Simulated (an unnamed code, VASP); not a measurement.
# Al2PH3O7 in two plane-wave programs, part 2 of 3

Wanted: the spread between two codes on one cell, functional and k mesh. Of the first pair: The structure shown is the start of the unnamed-code relaxation below; VASP solves that cell, so the two are compared at the walk's first step.

VASP 6.6.1 and the unnamed code.

So far: The structure; the unnamed code: relaxation, PBE with D3(BJ).

## 3. VASP: single point, PBE with D3(BJ), start cell, pair 1

Level of this step: PBE with D3(BJ); plane waves and PAW (P, Al, O, H) (VASP).

The same cell, functional, mesh and smearing now go to VASP, with its own data sets.

Lines of VASP's logs that name or quote its potential files are left out.

INCAR

```
SYSTEM = Al2PH3O7
PREC = Accurate
ENCUT = 520
EDIFF = 1E-06
NELM = 120
ISMEAR = -1
SIGMA = 0.05
LREAL = .FALSE.
ALGO = Normal
GGA = PE
IVDW = 12
NBANDS = 76
LORBIT = 11
LWAVE = .FALSE.
LCHARG = .FALSE.
ISIF = 2
LASPH = .TRUE.
GGA_COMPAT = .FALSE.
EFERMI = MIDGAP
KPAR = 4
```

POSCAR

```
Al2PH3O7
1.0
    6.6366840000     -4.0641450000      0.0000000000
    6.6366840000      4.0641450000      0.0000000000
   -1.9550830000      0.0000000000      4.7760690000
P Al O H
2 4 14 6
Direct
    0.3524550142      0.3524550142      0.6283160901
    0.6475449858      0.6475449858      0.3716839099
    0.1894340421      0.1894340421      0.9809060547
    0.8105659579      0.8105659579      0.0190939453
    0.8009800339      0.1990199661      0.0000000000
    0.1990199661      0.8009800339      0.0000000000
    0.2879229654      0.9278760182      0.8477689497
    0.9278760182      0.2879229654      0.8477689497
    0.7120770346      0.0721239818      0.1522310503
    0.0721239818      0.7120770346      0.1522310503
    0.0847719905      0.0847719905      0.1956320145
    0.9152280095      0.9152280095      0.8043679855
    0.5784370115      0.2647690691      0.7166950477
    0.2647690691      0.5784370115      0.7166950477
    0.4215629885      0.7352309309      0.2833049523
    0.7352309309      0.4215629885      0.2833049523
    0.3038550110      0.3038550110      0.3033760609
    0.6961449890      0.6961449890      0.6966239391
    0.2577760232      0.2577760232      0.7333719425
    0.7422239768      0.7422239768      0.2666280575
    0.3643499670      0.8584440508      0.7013730329
    0.8584440508      0.3643499670      0.7013730329
    0.6356500330      0.1415559492      0.2986269671
    0.1415559492      0.6356500330      0.2986269671
    0.1259869669      0.1259869669      0.3975459735
    0.8740130331      0.8740130331      0.6024540265
```

KPOINTS

```
Automatic mesh
0
Gamma
2 2 3
0 0 0
```

Potentials, in the order of the species: P, Al, O and H (PBE family, release 64).

Command:

```console
$ mpirun -np 4 vasp_std
```

Numbers of over 12 decimals in the logs are rounded to 6 here.

What it wrote:

```text
[banner, memory and clock lines left out]
running    4 mpi-ranks, on    1 nodes
 distrk:  each k-point on    1 cores,    4 groups
 distr:  one band on    1 cores,    1 groups

 POSCAR found type information on POSCAR P AlO H
 POSCAR found :  4 types and      26 ions
|                                                                             |
|               ----> ADVICE to this user running VASP <----                  |
|                                                                             |
|     You have a (more or less) 'large supercell' and for larger cells it     |
|     might be more efficient to use real-space projection operators.         |
|     Therefore, try LREAL= Auto in the INCAR file.                           |
|     Mind: For very accurate calculation, you might also keep the            |
|     reciprocal projection scheme (i.e. LREAL=.FALSE.).                      |
|                                                                             |

 LDA part: xc-table for (Slater+PW92), standard interpolation
 POSCAR, INCAR and KPOINTS ok, starting setup
 FFT: planning ... GRIDC
 FFT: planning ... GRID_SOFT
 FFT: planning ... GRID
 WAVECAR not read
 entering main loop
       N       E                     dE             d eps       ncg     rms          rms(c)
DAV:   1     0.652893425983E+03    0.65289E+03   -0.58613E+04   912   0.137E+03
DAV:   2    -0.143767564697E+03   -0.79666E+03   -0.77599E+03  1132   0.314E+02
DAV:   3    -0.192208809852E+03   -0.48441E+02   -0.48180E+02  1104   0.823E+01
DAV:   4    -0.192836345804E+03   -0.62754E+00   -0.62582E+00  1112   0.101E+01
DAV:   5    -0.192847970061E+03   -0.11624E-01   -0.11615E-01  1088   0.132E+00    0.382E+01
DAV:   6    -0.171924186352E+03    0.20924E+02   -0.78306E+01  1080   0.320E+01    0.190E+01
DAV:   7    -0.172015144562E+03   -0.90958E-01   -0.30645E+00  1080   0.602E+00    0.613E+00
DAV:   8    -0.171996793925E+03    0.18351E-01   -0.12686E-01  1112   0.171E+00    0.264E+00
DAV:   9    -0.172016787131E+03   -0.19993E-01   -0.73949E-02  1072   0.133E+00    0.337E-01
DAV:  10    -0.172020196841E+03   -0.34097E-02   -0.66836E-03  1144   0.370E-01    0.197E-01
DAV:  11    -0.172021033921E+03   -0.83708E-03   -0.72677E-04  1016   0.124E-01    0.106E-01
DAV:  12    -0.172021427702E+03   -0.39378E-03   -0.52466E-04  1016   0.101E-01    0.231E-02
DAV:  13    -0.172021450608E+03   -0.22906E-04   -0.39331E-05  1160   0.399E-02    0.147E-02
DAV:  14    -0.172021453631E+03   -0.30235E-05   -0.22996E-05  1040   0.196E-02    0.832E-03
DAV:  15    -0.172021454660E+03   -0.10284E-05   -0.56597E-06  1024   0.140E-02    0.454E-03
DAV:  16    -0.172021454896E+03   -0.23612E-06   -0.11242E-06   688   0.576E-03
   1 F= -.17516646E+03 E0= -.17516646E+03  d E =0.000000E+00
```

From OUTCAR (step 3):

```text
ion  position               nearest neighbor table
   1  0.352  0.352  0.628-  13 1.54  14 1.54  19 1.55  17 1.55
   2  0.648  0.648  0.372-  15 1.54  16 1.54  20 1.55  18 1.55
   3  0.189  0.189  0.981-  17 1.78   8 1.79   7 1.79  19 1.83  11 2.08   6 3.02   5 3.02
   4  0.811  0.811  0.019-  18 1.78  10 1.79   9 1.79  20 1.83  12 2.08   6 3.02   5 3.02
   5  0.801  0.199  0.000-  13 1.85  16 1.85   8 1.88   9 1.88  11 2.01  12 2.01   3 3.02   4 3.02
                             6 3.24
   6  0.199  0.801  0.000-  14 1.85  15 1.85   7 1.88  10 1.88  11 2.01  12 2.01   3 3.02   4 3.02
                             5 3.24
   7  0.288  0.928  0.848-  21 0.98   3 1.79   6 1.88
   8  0.928  0.288  0.848-  22 0.98   3 1.79   5 1.88
   9  0.712  0.072  0.152-  23 0.98   4 1.79   5 1.88
  10  0.072  0.712  0.152-  24 0.98   4 1.79   6 1.88
  11  0.085  0.085  0.196-  25 0.98   6 2.01   5 2.01   3 2.08
  12  0.915  0.915  0.804-  26 0.98   6 2.01   5 2.01   4 2.08
  13  0.578  0.265  0.717-   1 1.54   5 1.85
  14  0.265  0.578  0.717-   1 1.54   6 1.85
  15  0.422  0.735  0.283-   2 1.54   6 1.85
  16  0.735  0.422  0.283-   2 1.54   5 1.85
  17  0.304  0.304  0.303-   1 1.55   3 1.78
  18  0.696  0.696  0.697-   2 1.55   4 1.78
  19  0.258  0.258  0.733-   1 1.55   3 1.83
  20  0.742  0.742  0.267-   2 1.55   4 1.83
  21  0.364  0.858  0.701-   7 0.98
  22  0.858  0.364  0.701-   8 0.98
  23  0.636  0.142  0.299-   9 0.98
  24  0.142  0.636  0.299-  10 0.98
  25  0.126  0.126  0.398-  11 0.98
  26  0.874  0.874  0.602-  12 0.98

  LATTYP: Found a base centered monoclinic cell.
 ALAT       =    13.2733680000
 B/A-ratio  =     0.6123758491
 C/A-ratio  =     0.3888037228
 COS(beta)  =    -0.3788380998

 Subroutine GETGRP returns: Found  4 space group operations
 (whereof  4 operations were pure point group operations)

The static configuration has the point symmetry C_2h.

 Found      6 irreducible k-points:

   k-points           NKPTS =      6   k-points in BZ     NKDIM =      6   number of bands    NBANDS=     76

   dimension x,y,z NGX =    60 NGY =   60 NGZ =   40
   dimension x,y,z NGXF=   120 NGYF=  120 NGZF=   80

   ENCUT  =  520.0 eV  38.22 Ry    6.18 a.u.  14.47 14.47  9.60*2*pi/ulx,y,z

   NELECT =     112.0000    total number of electrons

 k-points in reciprocal lattice and weights: Automatic mesh
   0.00000000  0.00000000  0.00000000       0.083
   0.50000000  0.00000000  0.00000000       0.167
   0.50000000  0.50000000  0.00000000       0.083
   0.00000000  0.00000000  0.33333333       0.167
   0.50000000  0.00000000  0.33333333       0.333
   0.50000000  0.50000000  0.33333333       0.167

 average (electrostatic) potential at core
       1 -87.3599       2 -87.3599       3 -76.5476       4 -76.5476       5 -76.4618
       6 -76.4618       7 -72.5005       8 -72.5005       9 -72.5005      10 -72.5005
      11 -72.5555      12 -72.5555      13 -72.0767      14 -72.0767      15 -72.0767
      16 -72.0767      17 -72.4169      18 -72.4169      19 -72.3590      20 -72.3590
      21 -36.4042      22 -36.4042      23 -36.4042      24 -36.4042      25 -36.4724
      26 -36.4724

 E-fermi :   4.0730

 k-point     1 :       0.0000    0.0000    0.0000
  band No.  band energies     occupation
    ...
     52       0.9600      2.00000
     53       1.1245      2.00000
     54       1.2098      2.00000
     55       1.3469      2.00000
     56       1.4485      2.00000
     57       6.6938      0.00000
     58       9.6039      0.00000
     59       9.8584      0.00000
     60       9.8700      0.00000
     61       9.9549      0.00000
    ...

 k-point     2 :       0.5000    0.0000    0.0000
  band No.  band energies     occupation
    ...
     52       1.0700      2.00000
     53       1.0959      2.00000
     54       1.1351      2.00000
     55       1.1523      2.00000
     56       1.2322      2.00000
     57       8.0082      0.00000
     58       8.0455      0.00000
     59       9.7659      0.00000
     60       9.9842      0.00000
     61      10.2201      0.00000
    ...

 k-point     3 :       0.5000    0.5000    0.0000
  band No.  band energies     occupation
    ...
     52       0.9659      2.00000
     53       1.0807      2.00000
     54       1.0875      2.00000
     55       1.2268      2.00000
     56       1.2959      2.00000
     57       8.0958      0.00000
     58       8.4338      0.00000
     59       9.4158      0.00000
     60       9.8597      0.00000
     61       9.9656      0.00000
    ...

 Edisp (eV)   -3.14500

  Total      -3.56924    -3.60249    -3.40060     0.00000     0.00000    -0.09976
  in kB     -22.19550   -22.40228   -21.14682     0.00000     0.00000    -0.62035
  external pressure =      -21.91 kB  Pullay stress =        0.00 kB

  energy-cutoff  :      520.00
  volume of cell :      257.64
      direct lattice vectors                 reciprocal lattice vectors
     6.636684000 -4.064145000  0.000000000     0.075338829 -0.123027107  0.030839936
     6.636684000  4.064145000  0.000000000     0.075338829  0.123027107  0.030839936
    -1.955083000  0.000000000  4.776069000     0.000000000  0.000000000  0.209377210

 POSITION                                       TOTAL-FORCE (eV/Angst)
 -----------------------------------------------------------------------------------
      3.44986      0.00000      3.00088         0.136964      0.000000      0.165326
      7.86843      0.00000      1.77519        -0.136964      0.000000     -0.165326
      0.59668      0.00000      4.68487         0.031311      0.000000      0.076566
     10.72161      0.00000      0.09119        -0.031311      0.000000     -0.076566
      6.63668     -2.44645      0.00000        -0.000000      0.052627     -0.000000
      6.63668      2.44645      0.00000        -0.000000     -0.052627     -0.000000
      6.41142      2.60086      4.04900         0.040201     -0.073235     -0.042980
      6.41142     -2.60086      4.04900         0.040201      0.073235     -0.042980
      4.90687     -2.60086      0.72707        -0.040201      0.073235      0.042980
      4.90687      2.60086      0.72707        -0.040201     -0.073235      0.042980
      0.74273      0.00000      0.93435         0.001510      0.000000     -0.070397
     10.57555      0.00000      3.84172        -0.001510      0.000000      0.070397
      4.19489     -1.27479      3.42298         0.001187     -0.046000      0.008921
      4.19489      1.27479      3.42298         0.001187      0.046000      0.008921
      7.12339      1.27479      1.35308        -0.001187      0.046000     -0.008921
      7.12339     -1.27479      1.35308        -0.001187     -0.046000     -0.008921
      3.44005      0.00000      1.44894        -0.028106      0.000000     -0.257730
      7.87823      0.00000      3.32712         0.028106      0.000000      0.257730
      1.98775      0.00000      3.50264        -0.182991      0.000000      0.030795
      9.33053      0.00000      1.27343         0.182991      0.000000     -0.030795
      6.74405      2.00807      3.34981        -0.042172     -0.016512     -0.071661
      6.74405     -2.00807      3.34981        -0.042172      0.016512     -0.071661
      4.57423     -2.00807      1.42626         0.042172      0.016512      0.071661
      4.57423      2.00807      1.42626         0.042172     -0.016512      0.071661
      0.89504      0.00000      1.89871         0.096240      0.000000      0.168886
     10.42325      0.00000      2.87736        -0.096240      0.000000     -0.168886
 -----------------------------------------------------------------------------------
    total drift:                               -0.000000      0.000000      0.000000

  FREE ENERGIE OF THE ION-ELECTRON SYSTEM (eV)
  ---------------------------------------------------
  free  energy   TOTEN  =      -175.1664562861 eV

  energy  without entropy=     -175.1664562861  energy(sigma->0) =     -175.16645629

 total charge
# of ion       s       p       d       tot
------------------------------------------
    1        0.897   1.495   0.000   2.392
    2        0.897   1.495   0.000   2.392
    3        0.313   0.406   0.000   0.718
    4        0.313   0.406   0.000   0.718
    5        0.288   0.370   0.000   0.657
    6        0.288   0.370   0.000   0.657
    7        1.545   3.691   0.000   5.236
    8        1.545   3.691   0.000   5.236
    9        1.545   3.691   0.000   5.236
   10        1.545   3.691   0.000   5.236
   11        1.549   3.657   0.000   5.207
   12        1.549   3.657   0.000   5.207
   13        1.555   3.651   0.000   5.206
   14        1.555   3.651   0.000   5.206
   15        1.555   3.651   0.000   5.206
   16        1.555   3.651   0.000   5.206
   17        1.552   3.669   0.000   5.221
   18        1.552   3.669   0.000   5.221
   19        1.551   3.661   0.000   5.212
   20        1.551   3.661   0.000   5.212
   21        0.596   0.126   0.000   0.721
   22        0.596   0.126   0.000   0.721
   23        0.596   0.126   0.000   0.721
   24        0.596   0.126   0.000   0.721
   25        0.602   0.128   0.000   0.729
   26        0.602   0.128   0.000   0.729
--------------------------------------------------
tot         28.288  56.639   0.000  84.927

[... 3 further parts left out ...]
```

The run ends at a pressure of -2.19 GPa, with forces up to 0.26 eV/Å.

## 4. Comparison

Known differences besides the potentials themselves: the cutoff is 420 eV in the unnamed code and 520 eV in VASP. Total energies have different zeros and are not compared.

Forces on 8 of the 26 atoms, those with the largest forces and the largest differences (eV/Å; atoms numbered as in POSCAR):

```
atom        unnamed x, y, z           VASP x, y, z
  P1    0.126, 0.000, 0.201    0.137, 0.000, 0.165
  P2  -0.126, 0.000, -0.201  -0.137, 0.000, -0.165
 O17  -0.004, 0.000, -0.339  -0.028, 0.000, -0.258
 O18    0.004, 0.000, 0.339    0.028, 0.000, 0.258
 O19   -0.264, 0.000, 0.048   -0.183, 0.000, 0.031
 O20   0.264, 0.000, -0.048   0.183, 0.000, -0.031
 H25    0.088, 0.000, 0.080    0.096, 0.000, 0.169
 H26  -0.088, 0.000, -0.080  -0.096, 0.000, -0.169
```

The forces differ by 41 meV/Å r.m.s., which is 52.9 % of the r.m.s. force of 0.078 eV/Å (both taken over all components).

## 5. The unnamed code: relaxation, PBE with D3(BJ)

This run makes the geometry at which the two programs are then compared. The cell compared in this pair holds 249.47 Å³, against 257.64 Å³ for the pair before.

The structure compared here is the end of the unnamed-code relaxation.

This is the run of step 2 again, met here at its other cell.

[end of part 2 of 3]

[Lines on the potential files, build, host, timing and source positions are cut from VASP's logs without a mark.]

[Logs are printed without paths, hosts, clocks, repeated set-up lines and the standing remarks that a program may print on its own settings, such as how far it seeks lower states.]

[Hosts, paths, dates, database ids (printed as entryN), source tags and the programs' standing remarks are cut or masked in the printed files.]

[VASP runs that did not converge can be left out without a line of their own.]
